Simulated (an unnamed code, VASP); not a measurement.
# RbMgF3 (Pm-3m): VASP beside the unnamed code, part 2 of 2

Aim: how closely do two programs agree when they are given the same cell, functional and k mesh? The cell is taken from a series of runs on this material, whose earlier steps may have relaxed, scaled, displaced or heated it; both programs get it as it stands.

VASP 6.6.1 and the unnamed code.

So far: Set-up; VASP: relaxation of cell and atoms, PBE.

## Step 3: unnamed code: relaxation of cell and atoms, PBE

Level of this step: the unnamed code beside VASP: Kohn-Sham DFT, plane waves, PBE (unnamed code).

The unnamed code runs on its default PAW (the set named soft_2) files.

The same cell, functional, mesh and smearing now go to the unnamed code.

input.yaml

```yaml
crystal:
  lattice:
    - [4.056934, 0.0, 0.0]
    - [0.0, 4.056934, 0.0]
    - [0.0, 0.0, 4.056934]
  atoms:
    - { symbol: Rb, position: [0.0, 0.0, 0.0] }
    - { symbol: Mg, position: [0.5, 0.5, 0.5] }
    - { symbol: F, position: [0.0, 0.5, 0.5] }
    - { symbol: F, position: [0.5, 0.0, 0.5] }
    - { symbol: F, position: [0.5, 0.5, 0.0] }
basis:
  ecutwfc: 420
  xc_grid: 2
hamiltonian:
  xc: pbe
kpoints:
  mp_grid: { grid: [7, 7, 7] }
scf:
  occupations: { method: fermi_dirac, width: 0.01 }
  max_iter: 150
output:
  forces: true
  stress: true
relax:
  f_tol: 0.01
  max_steps: 60
  cell: {}
checkpoint:
  write: "../pbe.run"
  compress: false
  write_wavefunctions: false
  write_every: 100000
```

Command:

```
$ dft run input.yaml --threads 1 --pin off --max-ram 2355MiB --backend cpu --events-out ev --progress --plain --runs-dir out
```

Numbers of over 12 decimals in the logs are rounded to 6 here.

What it wrote:

```text
Engine: dft, x86_64-unknown-linux-gnu
Pseudopotentials: kind: paw
Pseudopotential: Rb, paw, valence charge 9, recommended cutoff 420 eV (normal), Rb.paw
Pseudopotential: Mg, paw, valence charge 10, recommended cutoff 420 eV (normal), Mg.paw
Pseudopotential: F, paw, valence charge 7, recommended cutoff 420 eV (normal), F.paw
Functional definition: PBE
  parameter kappa = 0.804
  parameter beta = 0.066725
  exchange = pbe_x(kappa = kappa, mu = beta*pi^2/3)
  correlation = pbe_c(beta = beta)
Crystal: 5 atoms, lattice volume = 66.772 Å³
Basis set: ecut = 420 eV, 1309 PW (Γ), exchange–correlation on 60×60×60 points (8 copies of the dense FFT grid, shifted against one another)
Bands: 25, of which v1, the nominal top of the filled ones, is band 20 counted from 1 (19 counted from 0)
Symmetry: 48 space group operations
Space group: Pm-3m (ITA 221), of the structure as read, at distance tolerance 4.1e-5 Å
k-points: 20 of 343
Non-local potential: Rb, projectors of the file, l = 0: 3, l = 1: 2, l = 2: 2
Non-local potential: Mg, projectors of the file, l = 0: 3, l = 1: 2, l = 2: 1
Non-local potential: F, projectors of the file, l = 0: 2, l = 1: 2, l = 2: 1
PAW form: soft (Blöchl's): semilocal exchange-correlation on the pseudo side does not see the compensation charge
PAW one-centre angular grid: Rb, 110 points (default); XC on 64 Gauss nodes
PAW one-centre angular grid: Mg, 110 points (default); XC on 64 Gauss nodes
PAW one-centre angular grid: F, 110 points (default); XC on 64 Gauss nodes
Initial density: superposition of atomic densities (neutral atoms: chi_scale 0, normalization atom), corrected by the library's trained network
Initial wavefunctions: pseudopotential atomic-orbital guess
Functional: x = pbe(κ = 0.804, μ = 0.219515), c = pbe(β = 0.066725)
SCF iter   1: F=—  HF=-7624.055145 eV  |F-HF|=—  |Δ(HF+E_count)|=         —  Δρ=5.22e-4  dr2=5.44e-5  ethr=1.77e-3  ⟨swp⟩=6.8  Hψ=2571  notcnv=0
preconditioner: auto → Resta (q_TF=auto, 2.505 Å⁻¹)  ε∞=2.9  [insulator: Δε(μ)=7.385 eV  Ē_g=18.463 eV  σ=0.010 eV  W_gap=1.00  n_scr=18 (ndim 8)  ℏωp=25.7 eV  f_vac=0.021  D(μ)=0.00/eV (n_scr^D=0)  ε∞_Penn≈2.9]
SCF iter   2: F=—  HF=-7624.055899 eV  |F-HF|=—  |Δ(HF+E_count)|=   7.54e-4  Δρ=4.02e-4  dr2=5.81e-5  ethr=1.36e-7  ⟨swp⟩=3.4  Hψ=1485  notcnv=0  defer=20
SCF iter   3: F=—  HF=-7624.056007 eV  |F-HF|=—  |Δ(HF+E_count)|=   1.08e-4  Δρ=2.04e-4  dr2=1.65e-5  ethr=1.36e-7  ⟨swp⟩=2.0  Hψ=829  notcnv=0  defer=20
SCF iter   4: F=—  HF=-7624.056017 eV  |F-HF|=—  |Δ(HF+E_count)|=   9.56e-6  Δρ=5.60e-5  dr2=2.00e-6  ethr=4.11e-8  ⟨swp⟩=2.0  Hψ=660  notcnv=0  defer=20
SCF iter   5: F=—  HF=-7624.056019 eV  |F-HF|=—  |Δ(HF+E_count)|=   1.58e-6  Δρ=2.71e-5  dr2=3.22e-7  ethr=5.00e-9  ⟨swp⟩=2.0  Hψ=749  notcnv=0  defer=20
SCF iter   6: F=-7624.056019 eV  HF=-7624.056019 eV  |F-HF|=2.46e-9  |Δ(HF+E_count)|=   4.04e-8  Δρ=3.00e-6  dr2=3.22e-9  ethr=2.50e-10  ⟨swp⟩=5.0  Hψ=1799  notcnv=0
SCF 1 converged in 6 iterations: F = -7624.056019 eV  dr2 = 3.22e-9
  greatest PAW one-centre occupation: 1.000 electrons in one spin orbital (limit 2), on the Mg atom at site 1 (counted from 0), in its partial waves of l = 0
relax step   1: F+E_penalty+E_count = -7624.05601858 eV  Δ(F+E_penalty+E_count) = +0.000e0 eV  max|allowed force component| = 2.472e-29 eV/Å  Δτ_max = 0.0000 Å  P = +3.926 GPa  Ω = 66.772 Å³  (6 SCF iters, dr2 threshold 1.00e-7 eV, accepted)
[...]
relax step   6: F+E_penalty+E_count = -7624.09799694 eV  Δ(F+E_penalty+E_count) = +5.909e-4 eV  max|allowed force component| = 9.831e-30 eV/Å  Δτ_max = 0.0000 Å  P = +0.044 GPa  Ω = 70.406 Å³  energy of the carried Pulay correction = -1.103e-3 eV  (4 SCF iters, dr2 threshold 4.05e-7 eV, accepted)
[...]
relax step   7: F+E_penalty+E_count = -7624.09907473 eV  Δ(F+E_penalty+E_count) = -1.078e-3 eV  max|allowed force component| = 1.001e-29 eV/Å  Δτ_max = 0.0000 Å  P = +0.057 GPa  Ω = 70.406 Å³  stress off target by 5.72e-2 GPa  SCF on the basis re-selected at this cell (its energy is not comparable with the rows above)  (7 SCF iters)
[...]
relax step   8: F+E_penalty+E_count = -7624.09891940 eV  Δ(F+E_penalty+E_count) = +1.553e-4 eV  max|allowed force component| = 3.871e-29 eV/Å  Δτ_max = 0.0000 Å  P = +0.004 GPa  Ω = 70.462 Å³  energy of the carried Pulay correction = -1.661e-4 eV  (5 SCF iters, dr2 threshold 8.18e-9 eV, accepted)
[...]
relax step   9: F+E_penalty+E_count = -7624.09933779 eV  Δ(F+E_penalty+E_count) = -4.184e-4 eV  max|allowed force component| = 1.126e-28 eV/Å  Δτ_max = 0.0000 Å  P = +0.007 GPa  Ω = 70.462 Å³  stress off target by 6.61e-3 GPa  SCF on the basis re-selected at this cell (its energy is not comparable with the rows above)  (6 SCF iters)
basis re-selected at this cell: Δ(F+E_penalty+E_count) = -4.184e-4 eV, ΔP = +0.003 GPa vs the last step (what re-selecting the basis moved, of the pressure what is left beyond the Pulay correction that the steps carried, after the strain that the cell walked since its last selection, with what the two solves' SCF thresholds leave and, on support functions, any second-order correction that the steps lacked; it is no m [...]
SCF converged after 6 iterations
Free energy (F): -7624.099338 eV
Harris-Foulkes:  -7624.099338 eV  (|F-HF|=3.64e-12)
Internal energy: -7624.099338 eV  (E = F + TS)
E sigma→0 (E₀):  -7624.099338 eV
Fermi energy:    6.235956 eV
--- Per-component energies (eV) ---
  E_band       = -479.035270
  E_kinetic    = 893.494379
  E_local      = -3817.934088  (includes V_loc(G=0)·N_el)
  E_nonlocal   = 488.428679
  E_hartree    = 1353.219915
  E_xc         = -402.416866
  E_vxc        = -485.604156  (∫ρ·V_xc dr)
  E_paw        = -3512.437740  (= ΣΔE_a)
  E_vpaw       = -263.866232  (= ΣTr[D̂ρ^β])
  E_aug_tail   = 0.006273  (compensation charges beyond the density's cutoff)
  E_ewald      = -2626.459890
  E_smearing   = -0.000000  (= −TS)
  E_closure    = 0.000000  (closes the sum)
  Σ components = -7624.099338   (vs F -7624.099338, Δ=0.00e0)
--- Forces (eV/Å), atoms counted from 1 ---
  atom   1  Rb     0.00000000    -0.00000000     0.00000000
  atom   2  Mg     0.00000000     0.00000000    -0.00000000
  atom   3  F     -0.00000000    -0.00000000    -0.00000000
  atom   4  F      0.00000000    -0.00000000     0.00000000
  atom   5  F     -0.00000000    -0.00000000     0.00000000
  max |Σ_I F_I| component: 6.81e-29 eV/Å
--- Stress (GPa, compression-positive) ---
        0.006609      -0.000000       0.000000
       -0.000000       0.006609       0.000000
        0.000000       0.000000       0.006609
  P = ⅓ Tr σ = 0.0066 GPa (0.066 kbar)
--- Relaxed structure (6 steps of the walk, 6 accepted, 3 SCFs on fresh bases) ---
  F+E_penalty+E_count = -7624.09933779 eV   max|allowed force component| = 1.126e-28 eV/Å   (the final SCF, on the basis selected at the relaxed cell)
  cell:  # Å, volume = 70.4625 Å³
    - [4.130341, 0, 0]
    - [0, 4.130341, 0]
    - [0, 0, 4.130341]
  atoms:
    - { symbol: Rb, position: [0, 0, 0] }
    - { symbol: Mg, position: [0.500000, 0.500000, 0.500000] }
    - { symbol: F, position: [0, 0.500000, 0.500000] }
    - { symbol: F, position: [0.500000, 0, 0.500000] }
    - { symbol: F, position: [0.500000, 0.500000, 0] }
```

Elapsed: 8.5 s, on 1 thread of Intel Xeon Platinum 8488C (Sapphire Rapids), shared host; peak memory 0.4 GiB.

## Step 4: Differences

Known differences besides the potentials themselves: the data sets hold 40 valence electrons in the unnamed code (on its default PAW (the set named soft_2) files) and 32 in VASP; the cutoff is 420 eV in the unnamed code and 600 eV in VASP; the unnamed code adds a Pulay correction to the stress that steers its cell, VASP none. Total energies have different zeros and are not compared.

The two programs side by side:

| quantity | unnamed code | VASP | difference |
| --- | --- | --- | --- |
| volume (Å³) | 70.46 | 70.00 | +0.66 % |
| edge a after relaxation, in the typed setting (Å) | 4.130 | 4.121 | +0.22 % |

## Step 5: Results

| Item | Value |
| --- | --- |
| difference in volume (relaxation of cell and atoms, PBE) | 0.66 % |

The difference in volume is 0.66 % (relaxation of cell and atoms, PBE), within the 1.2 % picked in this series as the mark of a large difference, as far as the stopping tolerances let one tell. The data sets hold unlike numbers of valence electrons (40 in the unnamed code and 32 in VASP), so part of the differences may come from the potentials. How closely two codes agree says nothing of how well the functional describes the real material.

[Lines on the potential files, build, host, timing and source positions are cut from VASP's logs without a mark.]

[Logs are printed without paths, hosts, clocks, repeated set-up lines and the standing remarks that a program may print on its own settings, such as how far it seeks lower states.]

[Hosts, paths, dates, database ids (printed as entryN), source tags and the programs' standing remarks are cut or masked in the printed files.]

[VASP runs that did not converge can be left out without a line of their own.]
